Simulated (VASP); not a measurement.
# Si (P6/mmm) in VASP: a series of runs

Runs on Si. Level: PBEsol. Tasks: single point.

Everything below comes from runs of VASP 6.6.1. Logs are shortened: lines on timing, memory, paths and dates and some standing lists are left out, and cuts for length are marked.

## (1) The cell of the first run

The structure is hexagonal, space group P6/mmm (No. 191). The conventional cell has a = 2.621 Å, b = 2.621 Å, c = 2.096 Å, α = 90.00°, β = 90.00°, γ = 120.00°. Si (site symmetry 6/mmm) has 8 Si at 2.10 to 2.62 Å within 2.8 Å.

This isn't the form of Si at room conditions, which is diamond.

## (2) Single point, PBEsol (strain -0.1500 x Voigt [0, 0, 1, 0, 0, 0])

INCAR reads:

```
PREC     = Accurate       # precision mode
ENCUT    = 520            # plane-wave cutoff, eV
EDIFF    = 1E-6           # SCF threshold, eV
ISMEAR   = 0              # smearing method
SIGMA    = 0.15           # smearing width, eV
LREAL    = F              # projectors in reciprocal space
LASPH    = T              # aspherical terms in the spheres
NELM     = 100            # most SCF steps
ALGO     = Normal         # electronic algorithm
ISIF     = 2              # what is computed and relaxed
LWAVE    = F              # write WAVECAR
LCHARG   = F              # write CHGCAR
GGA      = PS             # functional
NBANDS   = 8              # bands
```

KPOINTS reads:

```
regular mesh
0
Gamma
  21 21 20
```

POSCAR reads:

```
Si
1.0
    2.6205428149      0.0000000000      0.0000000000
   -1.3102714075      2.2694566494      0.0000000000
    0.0000000000      0.0000000000      2.0964012315
Si
1
Direct
    0.0000000000      0.0000000000      0.0000000000
```

Potentials or basis: VASP PAW PBE potentials, release 64 (Si).

Launch:

```bash
> cat potpaw_PBE.64/Si/POTCAR > POTCAR
> mpirun -np 1 vasp_std > vasp.out
```

OUTCAR:

```text
PREC = Accurate
   ENCUT = 520
   EDIFF = 1E-6
   ISMEAR = 0
   LREAL = F
   LASPH = T
   NELM = 100
   ISIF = 2
   GGA = PS

 ion  position               nearest neighbor table
   1  0.000  0.000  0.000-

  LATTYP: Found a hexagonal cell.
 ALAT       =     2.6205428149
 C/A-ratio  =     0.7999873994

  Lattice vectors:

 A1 = (   2.6205428149,   0.0000000000,   0.0000000000)
 A2 = (  -1.3102714075,   2.2694566494,   0.0000000000)
 A3 = (   0.0000000000,   0.0000000000,   2.0964012315)

Analysis of symmetry for initial positions (statically):
=====================================================================
 Subroutine PRICEL returns:
 Original cell was already a primitive cell.

 Routine SETGRP: Setting up the symmetry group for a
 hexagonal supercell.

 Subroutine GETGRP returns: Found 24 space group operations
 (whereof 24 operations were pure point group operations)
 out of a pool of 24 trial point group operations.

The static configuration has the point symmetry D_6h.

Analysis of symmetry for dynamics (positions and initial velocities):
=====================================================================
 Subroutine PRICEL returns:
 Original cell was already a primitive cell.

 Routine SETGRP: Setting up the symmetry group for a
 hexagonal supercell.

 Subroutine GETGRP returns: Found 24 space group operations
 (whereof 24 operations were pure point group operations)
 out of a pool of 24 trial point group operations.

The dynamic configuration has the point symmetry D_6h.

 Subroutine INISYM returns: Found 24 space group operations
 (whereof 24 operations are pure point group operations),
 and found     1 'primitive' translations

----------------------------------------------------------------------------------------

                                     Primitive cell

  volume of cell :      12.4677

  direct lattice vectors                    reciprocal lattice vectors
     2.620542815  0.000000000  0.000000000     0.381600329  0.220317053  0.000000000
    -1.310271407  2.269456649  0.000000000     0.000000000  0.440634105  0.000000000
     0.000000000  0.000000000  2.096401231     0.000000000  0.000000000  0.477007924

  length of vectors
     2.620542815  2.620542815  2.096401231     0.440634105  0.440634105  0.477007924

  position of ions in fractional coordinates (direct lattice)
     0.000000000  0.000000000  0.000000000

  ion indices of the primitive-cell ions
   primitive index   ion index
                 1           1

----------------------------------------------------------------------------------------

 KPOINTS: regular mesh

Automatic generation of k-mesh.
 Grid dimensions read from file:
 generate k-points for:   21   21   20

 Generating k-lattice:

  Cartesian coordinates                     Fractional coordinates (reciprocal lattice)
     0.018171444  0.010491288  0.000000000     0.047619048  0.000000000  0.000000000
     0.000000000  0.020982576  0.000000000     0.000000000  0.047619048  0.000000000
     0.000000000  0.000000000  0.023850396     0.000000000  0.000000000  0.050000000

  Length of vectors
     0.020982576  0.020982576  0.023850396

  Shift w.r.t. Gamma in fractional coordinates (k-lattice)
     0.000000000  0.000000000  0.000000000

 Subroutine IBZKPT returns following result:
 ===========================================

 Found    528 irreducible k-points:

 Following reciprocal coordinates:
            Coordinates               Weight
  0.000000  0.000000  0.000000      1.000000
  0.047619  0.000000  0.000000      6.000000
  0.095238  0.000000  0.000000      6.000000
  0.142857  0.000000  0.000000      6.000000
  0.190476  0.000000  0.000000      6.000000
  0.238095  0.000000  0.000000      6.000000
[... 16 lines left out ...]
  0.142857  0.095238  0.000000     12.000000
  0.190476  0.095238  0.000000     12.000000
 [... further k-points ...]
   k-points           NKPTS =    528   k-points in BZ     NKDIM =    528   number of bands    NBANDS=      8
   number of dos      NEDOS =    301   number of ions     NIONS =      1
   total plane-waves  NPLWV =   6400
   dimension x,y,z NGX =    20 NGY =   20 NGZ =   16
   dimension x,y,z NGXF=    40 NGYF=   40 NGZF=   32
   ions per type =               1
   NGX,Y,Z   is equivalent  to a cutoff of  12.69, 12.69, 12.69 a.u.
   NGXF,Y,Z  is equivalent  to a cutoff of  25.38, 25.38, 25.38 a.u.
 SYSTEM =  unknown system
   PREC   = accura    normal or accurate (medium, high low for compatibility)
   ISTART =      0    job   : 0-new  1-cont  2-samecut
   ICHARG =      2    charge: 1-file 2-atom 10-const
   ISPIN  =      1    spin polarized calculation?
   LNONCOLLINEAR =      F non collinear calculations
   LSORBIT =      F    spin-orbit coupling
   LASPH  =      T    aspherical Exc in radial PAW
   ENCUT  =  520.0 eV  38.22 Ry    6.18 a.u.   4.87  4.87  3.90*2*pi/ulx,y,z
   NELM   =    100;   NELMIN=  2; NELMDL= -5     # of ELM steps
   EDIFF  = 0.1E-05   stopping-criterion for ELM
   LREAL  =      F    real-space projection
   EDIFFG = 0.1E-04   stopping-criterion for IOM
   NSW    =      0    number of steps for IOM
   IBRION =     -1    ionic relax: 0-MD 1-quasi-New 2-CG
   NFREE  =      0    steps in history (QN), initial steepest desc. (CG)
   ISIF   =      2    stress and relaxation
   ISYM   =      2    0-nonsym 1-usesym 2-fastsym
   POTIM  = 0.5000    time-step for ionic-motion
   TEBEG  =    0.0;   TEEND  =   0.0 temperature during run
   PSTRESS=    0.0 pullay stress
   NELECT =       4.0000    total number of electrons
   NUPDOWN=      -1.0000    fix difference up-down
   EMIN   =  10.00;   EMAX   =-10.00  energy-range for DOS
   EFERMI =   0.00;   METHOD = LEGACY
   ISMEAR =     0;   SIGMA  =   0.15  broadening in eV -4-tet -1-fermi 0-gaus
   EFERMI_NEDOS =   21; number of points for ismear=-14 and -15
   IALGO  =     38    algorithm
   IMIX   =      4    mixing-type and parameters
     AMIX     =   0.40;   BMIX     =  1.00
     AMIX_MAG =   1.60;   BMIX_MAG =  1.00
  volume/ion in A,a.u.               =      12.47        84.14
  Fermi-wavevector in a.u.,A,eV,Ry     =   1.120725  2.117863 17.089245  1.256024
  Thomas-Fermi vector in A             =   2.257373
   LORBIT       =      0    0 simple, 1 ext, 2 COOP (PROOUT), +10 PAW based schemes
   GGA     = PS    functional components
   LHFCALC =     F    Hartree Fock is set to
   AEXX    =    0.0000 exact exchange contribution
   IVDW    =     0    specifies the selected vdW correction
   LEPSILON=     F    determine dielectric tensor
   LRPA    =     F    only Hartree local field effects (RPA)
 non-spin polarized calculation
 Gauss-broadening in eV      SIGMA  =   0.15
  energy-cutoff  :      520.00
  volume of cell :       12.47
 maximum number of plane-waves:       355
 NGX is ok and might be reduce to    20
   NGX =  9   NGY =  9   NGZ =  7

 number of electron       4.0000000 magnetization

 Free energy of the ion-electron system (eV)
  ---------------------------------------------------
  ext. energy  EPLUGINS =         0.00000000
  ---------------------------------------------------
  free energy    TOTEN  =        -4.98109184 eV

  energy without entropy =       -4.97745781  energy(sigma->0) =       -4.97927482

 E-fermi :  11.7663     XC(G=0): -11.7748

 val. band max:       11.7498690259   @ k =   0.2381   0.0952   0.3000
 cond. band min:      11.7718846878   @ k =   0.2857   0.1429   0.0500
 fundamental gap:      0.0220156619
 Fermi energy:        11.7663165047

 k-point     1 :       0.0000    0.0000    0.0000
  band No.  band energies     occupation
      1      -3.8132      2.00000
      2      20.2390      0.00000
      3      20.5855      0.00000
      4      20.5855      0.00000
      5      22.8295      0.00000
      6      22.8295      0.00000
      7      27.5688      0.00000
      8      28.3039      0.00000

 k-point     2 :       0.0476    0.0000    0.0000
  band No.  band energies     occupation
      1      -3.7499      2.00000
      2      18.9616      0.00000
      3      20.1407      0.00000
      4      21.1834      0.00000
      5      22.9437      0.00000
      6      23.3858      0.00000
      7      27.6184      0.00000
      8      29.0056      0.00000

 k-point     3 :       0.0952    0.0000    0.0000
  band No.  band energies     occupation
      1      -3.5600      2.00000
      2      17.2559      0.00000
      3      19.3321      0.00000
      4      20.8155      0.00000
      5      23.7240      0.00000
      6      24.5283      0.00000
      7      27.7673      0.00000
      8      30.7007      0.00000

 k-point     4 :       0.1429    0.0000    0.0000
  band No.  band energies     occupation
      1      -3.2441      2.00000
      2      15.4232      0.00000
      3      18.5199      0.00000
      4      20.0847      0.00000
      5      24.7676      0.00000
      6      25.8949      0.00000
      7      28.0153      0.00000
      8      32.8530      0.00000

 k-point     5 :       0.1905    0.0000    0.0000
  band No.  band energies     occupation
      1      -2.8031      2.00000
      2      13.5618      0.00000
      3      17.7819      0.00000
      4      19.3580      0.00000
      5      25.8437      0.00000
      6      27.4034      0.00000
      7      28.3619      0.00000
      8      35.0893      0.00000
[... 177 lines left out ...]
 k-point    22 :       0.0952    0.0952    0.0000
  band No.  band energies     occupation
      1      -3.0550      2.00000
      2      15.0971      0.00000
      3      16.5050      0.00000
      4      22.2180      0.00000
      5      23.3124      0.00000
      6      27.1236      0.00000
      7      28.1639      0.00000
      8      34.0244      0.00000

 k-point    23 :       0.1429    0.0952    0.0000
  band No.  band energies     occupation
      1      -2.6145      2.00000
      2      13.5687      0.00000
      3      15.3559      0.00000
      4      22.0153      0.00000
      5      24.2347      0.00000
      6      28.4454      0.00000
      7      28.5102      0.00000
      8      36.2436      0.00000

 k-point    24 :       0.1905    0.0952    0.0000
  band No.  band energies     occupation
      1      -2.0504      2.00000
      2      11.8421      0.47516
      3      14.5518      0.00000
      4      21.5122      0.00000
      5      25.5568      0.00000
      6      28.9543      0.00000
      7      29.7611      0.00000
      8      37.9260      0.00000

 [... further k-points ...]
[... 5 lines left out ...]
  --------------------------------------------------------------------------------------
  -------------------------------------------------------------------------------------
  Total        0.7318670      0.7318670      8.5573518     -0.0000000      0.0000000      0.0000000
  in kB       94.0492161     94.0492161   1099.6700871     -0.0000000      0.0000000      0.0000000
  external PRESSURE =     429.2561731 kB  Pullay stress =       0.0000000 kB

 VOLUME and BASIS-vectors are now :
 -----------------------------------------------------------------------------
  energy-cutoff  :      520.00
  volume of cell :       12.47
      direct lattice vectors                 reciprocal lattice vectors
     2.620542815  0.000000000  0.000000000     0.381600329  0.220317053  0.000000000
    -1.310271407  2.269456649  0.000000000     0.000000000  0.440634105  0.000000000
     0.000000000  0.000000000  2.096401231     0.000000000  0.000000000  0.477007924

 POSITION                                       TOTAL-FORCE (eV/Angst)
 -----------------------------------------------------------------------------------
      0.00000      0.00000      0.00000         0.000000      0.000000      0.000000
 -----------------------------------------------------------------------------------
    total drift:                                0.000000      0.000000     -0.000000

  FREE ENERGIE OF THE ION-ELECTRON SYSTEM (eV)
  ---------------------------------------------------
  free  energy   TOTEN  =        -4.9810918378 eV

  energy  without entropy=       -4.9774578050  energy(sigma->0) =       -4.97927482
```

Wall time 34 s (1 thread of AMD EPYC 7R13, shared host); peak memory 0.12 GiB.

Results:

```
Free energy            : -4.9811 eV
Pressure               : 42.9 GPa
Band gap on the k mesh : zero (bands 2 and 3 overlap by 14.33 eV)
```

Caveat: the cell differs from its parent crystal (strain -0.1500 x Voigt [0, 0, 1, 0, 0, 0]); the PAW data sets were made with another functional, which shifts forces and pressure a little.

(Part 1 of 2 ends here.)
